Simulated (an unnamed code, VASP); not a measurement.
# SnSb (Stistaite): VASP beside the unnamed code

One calculation is typed for both programs; each brings its own data sets. How far apart do they land? The cell is taken from a series of runs on this material, whose earlier steps may have relaxed, scaled, displaced or heated it; both programs get it as it stands.

Main program and level: unnamed code; plane waves, with VASP 6.6.1 beside it; LDA.

## 1. The structure

Symmetry: Fm-3m, No. 225, cubic system. Conventional cell: a = 6.039 Å, b = 6.039 Å, c = 6.039 Å, α = 90.00°, β = 90.00°, γ = 90.00°. Sn has 6 Sb at 3.02 Å nearest. Sb has 6 Sn at 3.02 Å nearest. Farther neighbours are not listed. That group holds within 0.01 Å; judged at 0.001 Å it is R-3m (No. 166).

## 2. VASP: relaxation of cell and atoms, LDA

The relaxed volume is the usual yardstick between codes: in a stiff, nearly cubic crystal its relative difference is about their pressure difference at one cell divided by the bulk modulus.

Lines of VASP's logs that name or quote its potential files are left out.

File INCAR:

```
SYSTEM = SnSb
PREC = Accurate
ENCUT = 500
EDIFF = 1E-07
NELM = 120
ISMEAR = -1
SIGMA = 0.15
LREAL = .FALSE.
ALGO = Normal
GGA = CA
NBANDS = 15
LORBIT = 11
LWAVE = .FALSE.
LCHARG = .FALSE.
ISIF = 3
IBRION = 2
NSW = 80
EDIFFG = -0.005
LASPH = .TRUE.
GGA_COMPAT = .FALSE.
NELMIN = 4
```

File POSCAR:

```
SnSb
1.0
    2.1341400000      1.2321460000      3.4899820000
   -2.1341400000      1.2321460000      3.4899820000
    0.0000000000     -2.4642920000      3.4899820000
Sn Sb
1 1
Direct
    0.0000000000      0.0000000000      0.0000000000
    0.5000000000      0.5000000000      0.5000000000
```

File KPOINTS:

```
Automatic mesh
0
Gamma
15 15 15
0 0 0
```

Potentials, in the order of the species: Sn_d and Sb (LDA family, release 64).

The run is started by

```console
mpirun -np 1 vasp_std
```

Numbers of over 12 decimals in the logs are rounded to 6 here.

Log:

```text
[banner, memory and clock lines left out]
running    1 mpi-ranks, on    1 nodes
 distrk:  each k-point on    1 cores,    1 groups
 distr:  one band on    1 cores,    1 groups

 POSCAR found type information on POSCAR SnSb
 POSCAR found :  2 types and       2 ions
 LDA part: xc-table for (Slater(with rela. corr.)+CA(PZ))
 , standard interpolation
 POSCAR, INCAR and KPOINTS ok, starting setup
 FFT: planning ... GRIDC
 FFT: planning ... GRID_SOFT
 FFT: planning ... GRID
 WAVECAR not read
 entering main loop
       N       E                     dE             d eps       ncg     rms          rms(c)
DAV:   1     0.115404996611E+03    0.11540E+03   -0.86571E+03 10433   0.140E+03
DAV:   2    -0.287141421286E+00   -0.11569E+03   -0.11317E+03 11699   0.355E+02
DAV:   3    -0.919161134987E+01   -0.89045E+01   -0.88307E+01 12987   0.885E+01
DAV:   4    -0.941935086197E+01   -0.22774E+00   -0.22766E+00 12095   0.156E+01
DAV:   5    -0.942894210945E+01   -0.95912E-02   -0.95911E-02 15286   0.296E+00    0.296E+00
DAV:   6    -0.940208634876E+01    0.26856E-01   -0.38779E-02 14128   0.247E+00    0.170E+00
DAV:   7    -0.939519833679E+01    0.68880E-02   -0.14045E-02 13778   0.128E+00    0.343E-01
DAV:   8    -0.939453944004E+01    0.65890E-03   -0.18559E-03 13534   0.514E-01    0.649E-02
DAV:   9    -0.939455153768E+01   -0.12098E-04   -0.10669E-04 13351   0.903E-02    0.266E-02
DAV:  10    -0.939455251450E+01   -0.97682E-06   -0.44717E-06 13675   0.242E-02    0.411E-03
DAV:  11    -0.939455269992E+01   -0.18542E-06   -0.60547E-07 13202   0.678E-03    0.312E-03
DAV:  12    -0.939455268169E+01    0.18235E-07   -0.69035E-08  8023   0.373E-03
   1 F= -.93945527E+01 E0= -.93613558E+01  d E =-.939455E+01
 curvature:   0.00 expect dE= 0.000E+00 dE for cont linesearch  0.000E+00
 trial: gam= 0.00000 g(F)=  0.751E-59 g(S)=  0.569E-03 ort = 0.000E+00 (trialstep = 0.100E+01)
 search vector abs. value=  0.569E-03
 bond charge predicted
       N       E                     dE             d eps       ncg     rms          rms(c)
DAV:   1    -0.940117116776E+01   -0.66185E-02   -0.14180E-01 12980   0.624E+00    0.437E-01
DAV:   2    -0.939599189463E+01    0.51793E-02   -0.87883E-03 13022   0.164E+00    0.194E-01
DAV:   3    -0.939473158745E+01    0.12603E-02   -0.34889E-03 13304   0.952E-01    0.276E-02
DAV:   4    -0.939469331064E+01    0.38277E-04   -0.13371E-04 11755   0.126E-01    0.129E-02
DAV:   5    -0.939467925550E+01    0.14055E-04   -0.86998E-06 16145   0.288E-02    0.511E-03
DAV:   6    -0.939467820370E+01    0.10518E-05   -0.19804E-06 13729   0.226E-02    0.170E-03
DAV:   7    -0.939467816599E+01    0.37711E-07   -0.13291E-07  7596   0.518E-03
   2 F= -.93946782E+01 E0= -.93611635E+01  d E =-.125484E-03
 trial-energy change:   -0.000125  1 .order   -0.000122   -0.000569    0.000325
 step:   0.6419(harm=  0.6362)  dis= 0.00000  next Energy=    -9.394736 (dE=-0.184E-03)
 bond charge predicted
       N       E                     dE             d eps       ncg     rms          rms(c)
DAV:   1    -0.939556810107E+01   -0.88990E-03   -0.18005E-02 12924   0.220E+00    0.157E-01
DAV:   2    -0.939490186055E+01    0.66624E-03   -0.11372E-03 12945   0.594E-01    0.694E-02
DAV:   3    -0.939474114919E+01    0.16071E-03   -0.43978E-04 13260   0.339E-01    0.100E-02
DAV:   4    -0.939473621594E+01    0.49332E-05   -0.16959E-05 11398   0.441E-02    0.469E-03
DAV:   5    -0.939473442616E+01    0.17898E-05   -0.11195E-06 16047   0.103E-02    0.180E-03
DAV:   6    -0.939473429866E+01    0.12750E-06   -0.21940E-07 10623   0.747E-03    0.600E-04
DAV:   7    -0.939473429362E+01    0.50422E-08   -0.15231E-08  6665   0.170E-03
   3 F= -.93947343E+01 E0= -.93613341E+01  d E =-.181612E-03
 curvature:  -0.32 expect dE=-0.851E-06 dE for cont linesearch -0.265E-08
 trial: gam= 0.00088 g(F)=  0.485E-59 g(S)=  0.268E-05 ort = 0.218E-05 (trialstep = 0.928E+00)
 search vector abs. value=  0.268E-05
 reached required accuracy - stopping structural energy minimisation
```

Hardware: 1 MPI rank of Intel Xeon Platinum 8259CL at 2.50GHz (Skylake/Cascade Lake), shared host.

Parts of OUTCAR (step 2):

```text
ion  position               nearest neighbor table
   1  0.000  0.000  0.000-   2 3.02   2 3.02   2 3.02   2 3.02   2 3.02   2 3.02
   2  0.500  0.500  0.500-   1 3.02   1 3.02   1 3.02   1 3.02   1 3.02   1 3.02

  LATTYP: Found a trigonal (rhomboedric) cell.
 ALAT       =     4.2723192373
 COS(alpha) =     0.5009449968

 Subroutine GETGRP returns: Found 12 space group operations
 (whereof 12 operations were pure point group operations)

The static configuration has the point symmetry D_3d.

 Found    344 irreducible k-points:

   k-points           NKPTS =    344   k-points in BZ     NKDIM =    344   number of bands    NBANDS=     15

   dimension x,y,z NGX =    32 NGY =   32 NGZ =   32
   dimension x,y,z NGXF=    64 NGYF=   64 NGZF=   64

   ENCUT  =  500.0 eV  36.75 Ry    6.06 a.u.   7.79  7.79  7.79*2*pi/ulx,y,z

   NELECT =      19.0000    total number of electrons

 k-points in reciprocal lattice and weights: Automatic mesh
   0.00000000  0.00000000  0.00000000       0.000
   0.06666667  0.00000000 -0.00000000       0.002
   0.13333333  0.00000000 -0.00000000       0.002
   0.20000000  0.00000000 -0.00000000       0.002
   0.26666667  0.00000000 -0.00000000       0.002
   0.33333333 -0.00000000 -0.00000000       0.002
   0.40000000  0.00000000 -0.00000000       0.002
   0.46666667  0.00000000 -0.00000000       0.002
   0.06666667  0.06666667 -0.00000000       0.002
[...]
0.46666667  0.46666667  0.46666667       0.001
  -0.46666667  0.46666667  0.46666667       0.002

 average (electrostatic) potential at core
       1 -99.1032       2 -85.8005

 E-fermi :   7.6010

 k-point     1 :       0.0000    0.0000    0.0000
  band No.  band energies     occupation
    ...
      6      -4.4325      2.00000
      7       5.3693      2.00000
      8       6.7682      1.99227
      9       6.7829      1.99148
     10       6.7829      1.99148
     11      12.2534      0.00000
     12      12.2534      0.00000
     13      12.2579      0.00000
     14      13.0378      0.00000
     15      13.0540      0.00000

 k-point     2 :       0.0667    0.0000   -0.0000
  band No.  band energies     occupation
    ...
      6      -4.3803      2.00000
      7       4.8508      2.00000
      8       6.7767      1.99182
      9       6.7895      1.99110
     10       7.1849      1.88256
     11      11.9693      0.00000
     12      11.9724      0.00000
     13      12.0426      0.00000
     14      12.9381      0.00000
     15      13.1432      0.00000

 k-point     3 :       0.1333    0.0000   -0.0000
  band No.  band energies     occupation
    ...
      5     -13.7337      2.00000
      6      -4.2242      2.00000
      7       3.9103      2.00000
      8       6.8013      1.99037
      9       6.8135      1.98956
     10       7.7733      0.48156
     11      11.3460      0.00000
     12      11.3476      0.00000
     13      11.5623      0.00000
     14      12.8834      0.00000
    ...

  Total        0.0041409      0.0041409     -0.0087525      0.0000000      0.0000000      0.0000000
  in kB        0.1199955      0.1199955     -0.2536321      0.0000000      0.0000000      0.0000000
  external PRESSURE =      -0.0045470 kB  Pullay stress =       0.0000000 kB

  energy-cutoff  :      500.00
  volume of cell :       55.29
      direct lattice vectors                 reciprocal lattice vectors
     2.137229039  1.233929456  3.494204714     0.233947785  0.135069850  0.095396052
    -2.137229039  1.233929456  3.494204714    -0.233947785  0.135069850  0.095396052
    -0.000000000 -2.467858912  3.494204714     0.000000000 -0.270139700  0.095396052

 POSITION                                       TOTAL-FORCE (eV/Angst)
 -----------------------------------------------------------------------------------
     -0.00000     -0.00000      0.00000         0.000000      0.000000      0.000000
     -0.00000      0.00000      5.24131        -0.000000      0.000000     -0.000000
 -----------------------------------------------------------------------------------
    total drift:                               -0.000000     -0.000000     -0.000000

  FREE ENERGIE OF THE ION-ELECTRON SYSTEM (eV)
  ---------------------------------------------------
  free  energy   TOTEN  =        -9.3947342936 eV

  energy  without entropy=       -9.3279338983  energy(sigma->0) =       -9.36133410

 reached required accuracy - stopping structural energy minimisation

 total charge
# of ion       s       p       d       tot
------------------------------------------
    1        1.249   1.007   9.991  12.247
    2        1.194   1.228   0.036   2.457
--------------------------------------------------
tot          2.442   2.234  10.027  14.704

[... 3 further parts left out ...]
```

CONTCAR:

```
SnSb
   1.00000000000000
     2.1372290388369715    1.2339294560862200    3.4942047135816252
    -2.1372290388369715    1.2339294560862200    3.4942047135816252
    -0.0000000000000000   -2.4678589121724399    3.4942047135816252
  Sn              Sb
     1     1
Direct
     0.0000000000000000    0.0000000000000000    0.0000000000000000
     0.5000000000000000    0.5000000000000000    0.5000000000000000
```

This run has no spin polarisation. Its electron count is odd, so without a moment it is a metal by construction.

## 3. The unnamed code: relaxation of cell and atoms, LDA

The unnamed code runs on its default PAW (the set named soft_2) files.

The same cell, functional (in two slightly different forms), mesh and smearing now go to the unnamed code, which takes its cutoff from its data sets.

File input.yaml:

```yaml
crystal:
  lattice:
    - [2.1341398373, 1.2321462096, 3.4899819839]
    - [-2.1341398373, 1.2321462096, 3.4899819839]
    - [0.0, -2.4642924191, 3.4899819839]
  atoms:
    - { symbol: Sn, position: [0.0, 0.0, 0.0] }
    - { symbol: Sb, position: [0.5, 0.5, 0.5] }
kpoints:
  mp_grid: { grid: [15, 15, 15] }
hamiltonian:
  xc: lda
scf:
  occupations: { method: fermi_dirac, width: 0.15 }
output:
  forces: true
  stress: true
  eigenvalues: true
relax:
  adjacent_minimum: "off"
  f_tol: 0.001
  max_steps: 60
  cell: { stress_tol: 0.01 }
```

The run is started by

```console
dft run input.yaml --threads 8 --pin off --max-ram 14336MiB --backend cpu --events-out ev --progress --plain --runs-dir out
```

Log:

```text
Engine: dft, x86_64-unknown-linux-gnu
Pseudopotentials: kind: paw
Pseudopotential: Sn, paw, valence charge 14, recommended cutoff 420 eV (normal), Sn.paw
Pseudopotential: Sb, paw, valence charge 15, recommended cutoff 420 eV (normal), Sb.paw
Functional definition: SPW92
  exchange = slater_x
  correlation = pw_c
Crystal: 2 atoms, lattice volume = 55.063 Å³
Basis set: ecut = 420 eV, 1067 PW (Γ)
Bands: 19, of which v1, the nominal top of the filled ones, is band 15 counted from 1 (14 counted from 0)
Symmetry: 12 space group operations
Space group: R-3m (ITA 166), of the structure as read, at distance tolerance 3.8e-5 Å
k-points: 344 of 3375
Non-local potential: Sn, projectors of the file, l = 0: 2, l = 1: 2, l = 2: 2, l = 3: 2
Non-local potential: Sb, projectors of the file, l = 0: 2, l = 1: 2, l = 2: 2, l = 3: 2
PAW form: soft (Blöchl's): semilocal exchange-correlation on the pseudo side does not see the compensation charge
PAW frozen core: Sn, regenerated for the run's functional, and the local potential with it (the file was generated under x = pbe(κ = 0.804, μ = 0.219515), c = pbe(β = 0.066725))
PAW frozen core: Sb, regenerated for the run's functional, and the local potential with it (the file was generated under x = pbe(κ = 0.804, μ = 0.219515), c = pbe(β = 0.066725))
PAW one-centre angular grid: Sn, 590 points (default); XC on 64 Gauss nodes
PAW one-centre angular grid: Sb, 590 points (default); XC on 64 Gauss nodes
Initial density: superposition of atomic densities (neutral atoms: chi_scale 0, normalization atom), corrected by the library's trained network
Initial wavefunctions: pseudopotential atomic-orbital guess
Functional: x = slater, c = lda
SCF iter   1: F=—  HF=-12215.448673 eV  |F-HF|=—  |Δ(HF+E_count)|=         —  Δρ=6.47e-3  dr2=9.21e-3  ethr=1.77e-3  ⟨swp⟩=5.7  Hψ=32559  notcnv=0
preconditioner: auto → Kerker (q_TF=auto, 2.452 Å⁻¹)  [metal: Δε(μ)=0.058 eV  Ē_g=17.715 eV  σ=0.150 eV  W_gap=0.10  n_scr=14 (ndim 8)  ℏωp=21.8 eV  f_vac=0.000  D(μ)=0.88/eV (n_scr^D=0)]
SCF iter   2: F=—  HF=-12215.443349 eV  |F-HF|=—  |Δ(HF+E_count)|=   5.32e-3  Δρ=3.56e-3  dr2=2.85e-3  ethr=3.18e-5  ⟨swp⟩=1.6  Hψ=9843  notcnv=0
SCF iter   3: F=—  HF=-12215.442341 eV  |F-HF|=—  |Δ(HF+E_count)|=   1.01e-3  Δρ=4.43e-4  dr2=1.21e-4  ethr=9.81e-6  ⟨swp⟩=2.0  Hψ=9978  notcnv=0
SCF iter   4: F=—  HF=-12215.442289 eV  |F-HF|=—  |Δ(HF+E_count)|=   5.20e-5  Δρ=2.78e-4  dr2=2.29e-5  ethr=4.18e-7  ⟨swp⟩=2.0  Hψ=11553  notcnv=0
SCF iter   5: F=—  HF=-12215.442275 eV  |F-HF|=—  |Δ(HF+E_count)|=   1.34e-5  Δρ=8.16e-5  dr2=2.38e-6  ethr=7.89e-8  ⟨swp⟩=2.1  Hψ=10657  notcnv=0
SCF iter   6: F=—  HF=-12215.442275 eV  |F-HF|=—  |Δ(HF+E_count)|=   9.74e-7  Δρ=1.72e-5  dr2=2.22e-7  ethr=8.22e-9  ⟨swp⟩=2.0  Hψ=11024  notcnv=0
SCF iter   7: F=-12215.442274 eV  HF=-12215.442274 eV  |F-HF|=9.59e-9  |Δ(HF+E_count)|=   8.15e-8  Δρ=5.66e-6  dr2=1.22e-8  ethr=3.45e-10  ⟨swp⟩=6.0  Hψ=30064  notcnv=0
SCF 1 converged in 7 iterations: F = -12215.442274 eV  dr2 = 1.22e-8
  greatest PAW one-centre occupation: 0.998 electrons in one spin orbital (limit 2), on the Sb atom at site 1 (counted from 0), in its partial waves of l = 2
relax step   1: F+E_penalty+E_count = -12215.44227442 eV  Δ(F+E_penalty+E_count) = +0.000e0 eV  max|allowed force component| = 8.415e-30 eV/Å  Δτ_max = 0.0000 Å  P = +0.120 GPa  Ω = 55.063 Å³  (7 SCF iters, dr2 threshold 1.00e-7 eV, accepted)
[...]
relax step   2: F+E_penalty+E_count = -12215.44225896 eV  Δ(F+E_penalty+E_count) = +1.545e-5 eV  max|allowed force component| = 1.346e-28 eV/Å  Δτ_max = 0.0000 Å  P = -0.087 GPa  Ω = 55.247 Å³  energy of the carried Pulay correction = -3.999e-5 eV  (4 SCF iters, dr2 threshold 4.52e-8 eV, accepted)
[...]
relax step   3: F+E_penalty+E_count = -12215.44229736 eV  Δ(F+E_penalty+E_count) = -3.839e-5 eV  max|allowed force component| = 1.473e-29 eV/Å  Δτ_max = 0.0000 Å  P = -0.002 GPa  Ω = 55.171 Å³  energy of the carried Pulay correction = -2.345e-5 eV  (3 SCF iters, dr2 threshold 2.38e-8 eV, accepted)
[...]
relax step   4: F+E_penalty+E_count = -12215.44232487 eV  Δ(F+E_penalty+E_count) = -2.751e-5 eV  max|allowed force component| = 4.207e-30 eV/Å  Δτ_max = 0.0000 Å  P = -0.002 GPa  Ω = 55.171 Å³  stress off target by 8.86e-3 GPa  SCF on the basis re-selected at this cell (its energy is not comparable with the rows above)  (8 SCF iters)
basis re-selected at this cell: Δ(F+E_penalty+E_count) = -2.751e-5 eV, ΔP = -0.000 GPa vs the last step (what re-selecting the basis moved, of the pressure what is left beyond the Pulay correction that the steps carried, after the strain that the cell walked since its last selection, with what the two solves' SCF thresholds leave and, on support functions, any second-order correction that the steps lacked; it is no m [...]
SCF converged after 8 iterations
Free energy (F): -12215.442325 eV
Harris-Foulkes:  -12215.442325 eV  (|F-HF|=1.82e-12)
Internal energy: -12215.375503 eV  (E = F + TS)
E sigma→0 (E₀):  -12215.408914 eV
Entropy (-TS):   -0.066822 eV (-33.411 meV/atom)
Fermi energy:    10.376966 eV
--- Per-component energies (eV) ---
  E_band       = -243.856906
  E_kinetic    = 397.510272
  E_local      = -2404.104312  (includes V_loc(G=0)·N_el)
  E_nonlocal   = 338.749938
  E_hartree    = 1235.910200
  E_xc         = -517.726962
  E_vxc        = -197.020888  (∫ρ·V_xc dr)
  E_paw        = -8421.687366  (= ΣΔE_a)
  E_vpaw       = -850.812320  (= ΣTr[D̂ρ^β])
  E_aug_tail   = -0.000003  (compensation charges beyond the density's cutoff)
  E_ewald      = -2845.010993
  E_core_change = 0.983722  (= ΣΔE_core)
  E_smearing   = -0.066822  (= −TS)
  E_closure    = -0.000000  (closes the sum)
  Σ components = -12215.442325   (vs F -12215.442325, Δ=0.00e0)
--- Forces (eV/Å), atoms counted from 1 ---
  atom   1  Sn     0.00000000     0.00000000    -0.00000000
  atom   2  Sb     0.00000000     0.00000000    -0.00000000
  max |Σ_I F_I| component: 2.52e-29 eV/Å
--- Stress (GPa, compression-positive) ---
        0.001064       0.000000       0.000000
        0.000000       0.001064      -0.000000
        0.000000      -0.000000      -0.008860
  P = ⅓ Tr σ = -0.0022 GPa (-0.022 kbar)
--- Band table (eV; the first three rows and the last of 344) ---
  k-point 0: bands = [... 11 lower, 8.0895, 9.5546, 9.5585, 9.5585, 15.0435, 15.0435, 15.0447, 15.9091]
  k-point 1: bands = [... 11 lower, 7.5828, 9.5619, 9.5654, 9.9504, 14.7642, 14.7650, 14.8325, 15.7828]
  k-point 2: bands = [... 11 lower, 6.6506, 9.5865, 9.5897, 10.5328, 14.1438, 14.1442, 14.3496, 15.7136]
  k-point 343: bands = [... 11 lower, 2.1239, 9.4244, 9.9363, 10.8594, 11.6214, 12.1729, 12.9467, 19.3567]
--- Relaxed structure (3 steps of the walk, 3 accepted, 1 SCFs on fresh bases) ---
  F+E_penalty+E_count = -12215.44232487 eV   max|allowed force component| = 4.207e-30 eV/Å   (the final SCF, on the basis selected at the relaxed cell)
  cell:  # Å, volume = 55.1709 Å³
    - [2.136319, 1.233404, 3.489694]
    - [-2.136319, 1.233404, 3.489694]
    - [0, -2.466808, 3.489694]
  atoms:
    - { symbol: Sn, position: [0, 0, 0] }
    - { symbol: Sb, position: [0.5, 0.5, 0.5] }
```

Wall time 4.2 s (8 threads of AMD EPYC 9R45 (Zen 5), shared host); peak memory 0.73 GiB.

## 4. Side by side

Known differences besides the potentials themselves: the two LDA forms differ slightly; the data sets hold 29 valence electrons in the unnamed code (on its default PAW (the set named soft_2) files) and 19 in VASP; the cutoff is 420 eV in the unnamed code and 500 eV in VASP; VASP's log shows a relativistic correction to its local exchange, the unnamed code's none; the unnamed code adds a Pulay correction to the stress that steers its cell, VASP none. Total energies have different zeros and are not compared.

The two programs side by side:

```
                                         quantity  unnamed  VASP  difference
                                      volume (Å³)   55.17  55.29     -0.21 %
edge a after relaxation, in the typed setting (Å)   4.274  4.278     -0.10 %
```

## 5. Results

| Quantity | Value |
| --- | --- |
| difference in volume (relaxation of cell and atoms, LDA) | -0.21 % |

In words: The difference in volume is -0.21 % (relaxation of cell and atoms, LDA), within the 1.2 % picked in this series as the mark of a large difference, as far as the stopping tolerances let one tell. The data sets hold unlike numbers of valence electrons (29 in the unnamed code and 19 in VASP), so part of the differences may come from the potentials. Such differences can come from data sets, numerical settings and the points named under the comparisons, not from the functional's error against experiment.

[Lines on the potential files, build, host, timing and source positions are cut from VASP's logs without a mark.]

[Logs are printed without paths, hosts, clocks, repeated set-up lines and the standing remarks that a program may print on its own settings, such as how far it seeks lower states.]

[Hosts, paths, dates, database ids (printed as entryN), source tags and the programs' standing remarks are cut or masked in the printed files.]

[VASP runs that did not converge can be left out without a line of their own.]
